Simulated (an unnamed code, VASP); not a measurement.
**AlRu in two plane-wave programs**

One calculation is typed for both programs; each brings its own data sets. How far apart do they land? The cell is taken from a series of runs on this material, whose earlier steps may have relaxed, scaled, displaced or heated it; both programs get it as it stands.

Method: plane waves, with VASP 6.6.1 beside it; LDA, in the unnamed code.

## (1) The structure

Symmetry: P4/mmm, No. 123, tetragonal system. Conventional cell: a = 2.983 Å, b = 2.983 Å, c = 2.865 Å, α = 90.00°, β = 90.00°, γ = 90.00°. Al has 8 Ru at 2.55 Å nearest. Nearest to Ru lie 8 Al at 2.55 Å. Farther neighbours are not listed.

Structure file:

```xyz
2
Lattice="2.9834 0.0000 0.0000 0.0000 2.9834 0.0000 0.0000 0.0000 2.8650" Properties=species:S:1:pos:R:3 pbc="T T T"
Al    0.0000    0.0000    0.0000
Ru    1.4917    1.4917    1.4325
```

## (2) VASP: zone-centre phonons, LDA

Second derivatives magnify differences that forces hide, and they need a tight electronic threshold.

Lines of VASP's logs that name or quote its potential files are left out.

Input file INCAR:

```
SYSTEM = AlRu
PREC = Accurate
ENCUT = 500
EDIFF = 1E-08
NELM = 120
ISMEAR = 1
SIGMA = 0.2
LREAL = .FALSE.
ALGO = Normal
GGA = CA
NBANDS = 14
LASPH = .TRUE.
LORBIT = 11
LWAVE = .FALSE.
LCHARG = .FALSE.
ISIF = 2
IBRION = 8
GGA_COMPAT = .FALSE.
KPAR = 2
```

Input file POSCAR:

```
AlRu
1.0
    2.9834490446      0.0000000000      0.0000000000
    0.0000000000      2.9834490446      0.0000000000
    0.0000000000      0.0000000000      2.8650292116
Al Ru
1 1
Direct
    0.0000000000      0.0000000000      0.0000000000
    0.5000000000      0.5000000000      0.5000000000
```

Input file KPOINTS:

```
Automatic mesh
0
Gamma
16 16 16
0 0 0
```

PAW data sets: Al and Ru_pv (LDA family, release 64).

Run with:

```console
mpirun -np 2 vasp_std
```

Numbers of over 12 decimals in the logs are rounded to 6 here.

The program printed:

```text
[banner, memory and clock lines left out]
running    2 mpi-ranks, on    1 nodes
 distrk:  each k-point on    1 cores,    2 groups
 distr:  one band on    1 cores,    1 groups

 POSCAR found type information on POSCAR AlRu
 POSCAR found :  2 types and       2 ions
 LDA part: xc-table for (Slater(with rela. corr.)+CA(PZ))
 , standard interpolation
 POSCAR, INCAR and KPOINTS ok, starting setup
 FFT: planning ... GRIDC
 FFT: planning ... GRID_SOFT
 FFT: planning ... GRID
 WAVECAR not read
 entering main loop
       N       E                     dE             d eps       ncg     rms          rms(c)
DAV:   1     0.112353284700E+03    0.11235E+03   -0.92626E+03 11716   0.111E+03
DAV:   2    -0.149510474433E+02   -0.12730E+03   -0.12168E+03 12606   0.318E+02
DAV:   3    -0.168464488708E+02   -0.18954E+01   -0.18833E+01 13800   0.411E+01
DAV:   4    -0.168609871996E+02   -0.14538E-01   -0.14534E-01 14488   0.361E+00
DAV:   5    -0.168612198728E+02   -0.23267E-03   -0.23260E-03 14394   0.379E-01    0.137E+01
DAV:   6    -0.162493749597E+02    0.61184E+00   -0.25377E+00 12144   0.185E+01    0.253E+00
DAV:   7    -0.161805735496E+02    0.68801E-01   -0.19945E-01 12060   0.528E+00    0.237E+00
DAV:   8    -0.161605283300E+02    0.20045E-01   -0.21006E-02 14076   0.111E+00    0.207E-01
DAV:   9    -0.161603849604E+02    0.14337E-03   -0.71726E-04 14270   0.152E-01    0.132E-01
DAV:  10    -0.161603676598E+02    0.17301E-04   -0.39696E-05 13620   0.744E-02    0.149E-02
DAV:  11    -0.161603665325E+02    0.11273E-05   -0.48136E-06 14466   0.264E-02    0.733E-03
DAV:  12    -0.161603664515E+02    0.81009E-07   -0.11664E-07 14214   0.331E-03    0.881E-04
DAV:  13    -0.161603664490E+02    0.24972E-08   -0.41670E-09 10692   0.615E-04
   1 F= -.16160366E+02 E0= -.16159959E+02  d E =-.122207E-02
 Linear response reoptimize wavefunctions to high precision
DAV:   1    -0.161603664490E+02   -0.81855E-11   -0.36145E-10 10946   0.178E-04
 Linear response DOF=           4
 Linear response progress:
  Degree of freedom:   1/  4
       N       E                     dE             d eps       ncg     rms          rms(c)
RMM:   1    -0.699211519204E-02   -0.69921E-02    0.57917E-03 37216   0.120E+00
RMM:   2    -0.647564096663E-02    0.51647E-03   -0.45558E-04 30552   0.156E-01    0.662E-02
RMM:   3    -0.639308396668E-02    0.82557E-04   -0.21907E-04 30021   0.892E-02    0.305E-02
RMM:   4    -0.646030473772E-02   -0.67221E-04   -0.10478E-04 32019   0.581E-02    0.746E-03
RMM:   5    -0.646292557237E-02   -0.26208E-05   -0.30724E-06 30635   0.165E-02    0.207E-03
RMM:   6    -0.646735630561E-02   -0.44307E-05   -0.34204E-07 34710   0.468E-03    0.787E-04
RMM:   7    -0.646554598035E-02    0.18103E-05   -0.33384E-08 33086   0.139E-03    0.108E-04
RMM:   8    -0.646565665263E-02   -0.11067E-06   -0.16416E-09 34459   0.342E-04    0.845E-05
RMM:   9    -0.646573809059E-02   -0.81438E-07   -0.44816E-09 36758   0.927E-05    0.148E-05
RMM:  10    -0.646574654722E-02   -0.84566E-08   -0.39545E-09 35738   0.373E-05    0.381E-06
 first order change of Fermi-energy   0.14669E-03
 force on displaced ion       1 direction 1 :  -8.914   0.000   0.000
 Linear response progress:
  Degree of freedom:   2/  4
       N       E                     dE             d eps       ncg     rms          rms(c)
RMM:   1    -0.611166590199E-02   -0.61117E-02    0.28632E-03 20761   0.107E+00
RMM:   2    -0.571249217424E-02    0.39917E-03   -0.33571E-04 16784   0.136E-01    0.588E-02
RMM:   3    -0.566695258471E-02    0.45540E-04   -0.13731E-04 16703   0.729E-02    0.286E-02
RMM:   4    -0.572873135681E-02   -0.61779E-04   -0.76364E-05 17780   0.510E-02    0.665E-03
RMM:   5    -0.573237381894E-02   -0.36425E-05   -0.20253E-06 17103   0.135E-02    0.167E-03
RMM:   6    -0.573500921293E-02   -0.26354E-05   -0.15907E-07 19498   0.347E-03    0.631E-04
RMM:   7    -0.573386523666E-02    0.11440E-05   -0.16304E-08 18144   0.102E-03    0.899E-05
RMM:   8    -0.573396962221E-02   -0.10439E-06   -0.21207E-09 19154   0.267E-04    0.629E-05
RMM:   9    -0.573405165772E-02   -0.82036E-07   -0.21475E-10 20316   0.778E-05    0.146E-05
RMM:  10    -0.573405026379E-02    0.13939E-08   -0.23182E-10 20398   0.244E-05    0.251E-06
 first order change of Fermi-energy  -0.24635E-03
 force on displaced ion       1 direction 3 :   0.000   0.000  -8.382
 Linear response progress:
  Degree of freedom:   3/  4
       N       E                     dE             d eps       ncg     rms          rms(c)
RMM:   1    -0.533600781414E+00   -0.53360E+00    0.42095E+00 21389   0.642E+01
RMM:   2    -0.643353300404E+00   -0.10975E+00   -0.11939E-01 30285   0.306E+00    0.162E-01
RMM:   3    -0.643584897108E+00   -0.23160E-03   -0.21302E-03 35018   0.359E-01    0.910E-02
RMM:   4    -0.643181539014E+00    0.40336E-03   -0.22156E-04 35200   0.137E-01    0.206E-02
RMM:   5    -0.643104012010E+00    0.77527E-04   -0.17431E-05 37736   0.349E-02    0.104E-02
RMM:   6    -0.643041809694E+00    0.62202E-04   -0.17007E-06 37923   0.103E-02    0.672E-04
RMM:   7    -0.643044088517E+00   -0.22788E-05   -0.23015E-07 40087   0.236E-03    0.341E-04
RMM:   8    -0.643047438779E+00   -0.33503E-05   -0.31462E-07 39933   0.832E-04    0.113E-04
RMM:   9    -0.643048412507E+00   -0.97373E-06   -0.18615E-07 41016   0.423E-04    0.560E-05
RMM:  10    -0.643049403488E+00   -0.99098E-06   -0.12202E-07 41197   0.274E-04    0.729E-06
RMM:  11    -0.643049375678E+00    0.27810E-07   -0.10144E-07 44612   0.162E-04    0.404E-06
RMM:  12    -0.643049296190E+00    0.79488E-07   -0.43219E-08 44210   0.122E-04    0.155E-06
RMM:  13    -0.643049275738E+00    0.20452E-07   -0.33918E-08 44662   0.992E-05    0.999E-07
RMM:  14    -0.643049278504E+00   -0.27661E-08   -0.21426E-08 44528   0.864E-05    0.899E-07
 first order change of Fermi-energy   0.78285E-03
 force on displaced ion       2 direction 1 :  -8.909   0.000   0.000
 Linear response progress:
  Degree of freedom:   4/  4
       N       E                     dE             d eps       ncg     rms          rms(c)
RMM:   1    -0.526940129331E+00   -0.52694E+00    0.40590E+00 11974   0.638E+01
RMM:   2    -0.634781687629E+00   -0.10784E+00   -0.11638E-01 16857   0.301E+00    0.151E-01
RMM:   3    -0.634860092522E+00   -0.78405E-04   -0.21530E-03 19411   0.357E-01    0.844E-02
RMM:   4    -0.634318898955E+00    0.54119E-03   -0.20736E-04 19569   0.134E-01    0.208E-02
RMM:   5    -0.634248642182E+00    0.70257E-04   -0.15827E-05 20571   0.331E-02    0.891E-03
RMM:   6    -0.634208871669E+00    0.39771E-04   -0.15745E-06 21179   0.943E-03    0.933E-04
RMM:   7    -0.634210435038E+00   -0.15634E-05   -0.37448E-07 21548   0.223E-03    0.375E-04
RMM:   8    -0.634211947484E+00   -0.15124E-05   -0.17779E-07 22033   0.818E-04    0.151E-04
RMM:   9    -0.634212525420E+00   -0.57794E-06   -0.13475E-07 22067   0.421E-04    0.659E-05
RMM:  10    -0.634213766394E+00   -0.12410E-05   -0.81174E-08 22600   0.262E-04    0.778E-06
RMM:  11    -0.634213644382E+00    0.12201E-06   -0.55397E-08 24296   0.149E-04    0.369E-06
RMM:  12    -0.634213591974E+00    0.52408E-07   -0.32121E-08 24400   0.112E-04    0.987E-07
RMM:  13    -0.634213576641E+00    0.15333E-07   -0.19609E-08 24849   0.909E-05    0.834E-07
RMM:  14    -0.634213588818E+00   -0.12176E-07   -0.17376E-08 23946   0.809E-05    0.264E-07
RMM:  15    -0.634213593441E+00   -0.46236E-08   -0.13127E-08 23806   0.748E-05    0.156E-07
 first order change of Fermi-energy   0.21986E-02
 force on displaced ion       2 direction 3 :  -0.000  -0.000  -8.386
 Linear response finished
```

From OUTCAR (step 2):

```text
ion  position               nearest neighbor table
   1  0.000  0.000  0.000-   2 2.55   2 2.55   2 2.55   2 2.55   2 2.55   2 2.55   2 2.55   2 2.55

  LATTYP: Found a simple tetragonal cell.
 ALAT       =     2.9834490446
 C/A-ratio  =     0.9603077407

 Subroutine GETGRP returns: Found 16 space group operations
 (whereof 16 operations were pure point group operations)

The static configuration has the point symmetry D_4h.

 Found    405 irreducible k-points:

   k-points           NKPTS =    405   k-points in BZ     NKDIM =    405   number of bands    NBANDS=     14

   dimension x,y,z NGX =    24 NGY =   24 NGZ =   24
   dimension x,y,z NGXF=    48 NGYF=   48 NGZF=   48

   ENCUT  =  500.0 eV  36.75 Ry    6.06 a.u.   5.44  5.44  5.22*2*pi/ulx,y,z

   NELECT =      17.0000    total number of electrons

 k-points in reciprocal lattice and weights: Automatic mesh
   0.00000000  0.00000000  0.00000000       0.000
   0.06250000  0.00000000  0.00000000       0.001
   0.12500000  0.00000000  0.00000000       0.001
   0.18750000  0.00000000  0.00000000       0.001
   0.25000000  0.00000000  0.00000000       0.001
   0.31250000  0.00000000  0.00000000       0.001
   0.37500000  0.00000000  0.00000000       0.001
   0.43750000  0.00000000  0.00000000       0.001
   0.50000000  0.00000000  0.00000000       0.000
[...]
0.50000000  0.43750000  0.50000000       0.001
   0.50000000  0.50000000  0.50000000       0.000

 average (electrostatic) potential at core
       1 -66.0392       2 -67.7415

  Total        0.1024025      0.1024025      1.3848282      0.0000000      0.0000000      0.0000000
  in kB        6.4336108      6.4336108     87.0041942      0.0000000      0.0000000      0.0000000
  external PRESSURE =      33.2904719 kB  Pullay stress =       0.0000000 kB

  energy-cutoff  :      500.00
  volume of cell :       25.50
      direct lattice vectors                 reciprocal lattice vectors
     2.983449045  0.000000000  0.000000000     0.335182530  0.000000000  0.000000000
     0.000000000  2.983449045  0.000000000     0.000000000  0.335182530  0.000000000
     0.000000000  0.000000000  2.865029212     0.000000000  0.000000000  0.349036581

 POSITION                                       TOTAL-FORCE (eV/Angst)
 -----------------------------------------------------------------------------------
      0.00000      0.00000      0.00000         0.000000      0.000000      0.000000
      1.49172      1.49172      1.43251         0.000000      0.000000      0.000000
 -----------------------------------------------------------------------------------
    total drift:                                0.000000     -0.000000     -0.000000

 Eigenvectors and eigenvalues of the dynamical matrix
 ----------------------------------------------------

   1 f  =   10.113734 THz    63.546465 2PiTHz  337.357856 cm-1    41.827024 meV
             X         Y         Z           dx          dy          dz
      0.000000  0.000000  0.000000    -0.000000   -0.888477    0.000000
      1.491725  1.491725  1.432515     0.000000    0.458922    0.000000

   2 f  =   10.113734 THz    63.546465 2PiTHz  337.357856 cm-1    41.827024 meV
             X         Y         Z           dx          dy          dz
      0.000000  0.000000  0.000000     0.888477   -0.000000    0.000000
      1.491725  1.491725  1.432515    -0.458922   -0.000000    0.000000

   3 f  =    9.808486 THz    61.628537 2PiTHz  327.175886 cm-1    40.564622 meV
             X         Y         Z           dx          dy          dz
      0.000000  0.000000  0.000000     0.000000   -0.000000   -0.888386
      1.491725  1.491725  1.432515     0.000000    0.000000    0.459097

   4 f/i=    0.000785 THz     0.004935 2PiTHz    0.026197 cm-1     0.003248 meV
             X         Y         Z           dx          dy          dz
      0.000000  0.000000  0.000000     0.000000   -0.000000   -0.459097
      1.491725  1.491725  1.432515     0.000000    0.000000   -0.888386

   5 f/i=    0.001189 THz     0.007470 2PiTHz    0.039656 cm-1     0.004917 meV
             X         Y         Z           dx          dy          dz
      0.000000  0.000000  0.000000     0.123022    0.442125   -0.000000
      1.491725  1.491725  1.432515     0.238171    0.855959    0.000000

   6 f/i=    0.001189 THz     0.007470 2PiTHz    0.039656 cm-1     0.004917 meV
             X         Y         Z           dx          dy          dz
      0.000000  0.000000  0.000000    -0.442125    0.123022   -0.000000
      1.491725  1.491725  1.432515    -0.855959    0.238171    0.000000

 ELASTIC MODULI CONTR FROM IONIC RELAXATION (kBar)
 Direction    XX          YY          ZZ          XY          YZ          ZX
 --------------------------------------------------------------------------------
 XX           0.0000      0.0000      0.0000      0.0000      0.0000      0.0000
 YY           0.0000      0.0000      0.0000      0.0000      0.0000      0.0000
 ZZ           0.0000      0.0000      0.0000      0.0000      0.0000      0.0000
 XY           0.0000      0.0000      0.0000      0.0000      0.0000      0.0000
 YZ           0.0000      0.0000      0.0000      0.0000      0.0000      0.0000
 ZX           0.0000      0.0000      0.0000      0.0000      0.0000      0.0000
 --------------------------------------------------------------------------------
```

(Part 1 of 2 ends here.)

[Lines on the potential files, build, host, timing and source positions are cut from VASP's logs without a mark.]

[Logs are printed without paths, hosts, clocks, repeated set-up lines and the standing remarks that a program may print on its own settings, such as how far it seeks lower states.]

[Hosts, paths, dates, database ids (printed as entryN), source tags and the programs' standing remarks are cut or masked in the printed files.]

[VASP runs that did not converge can be left out without a line of their own.]
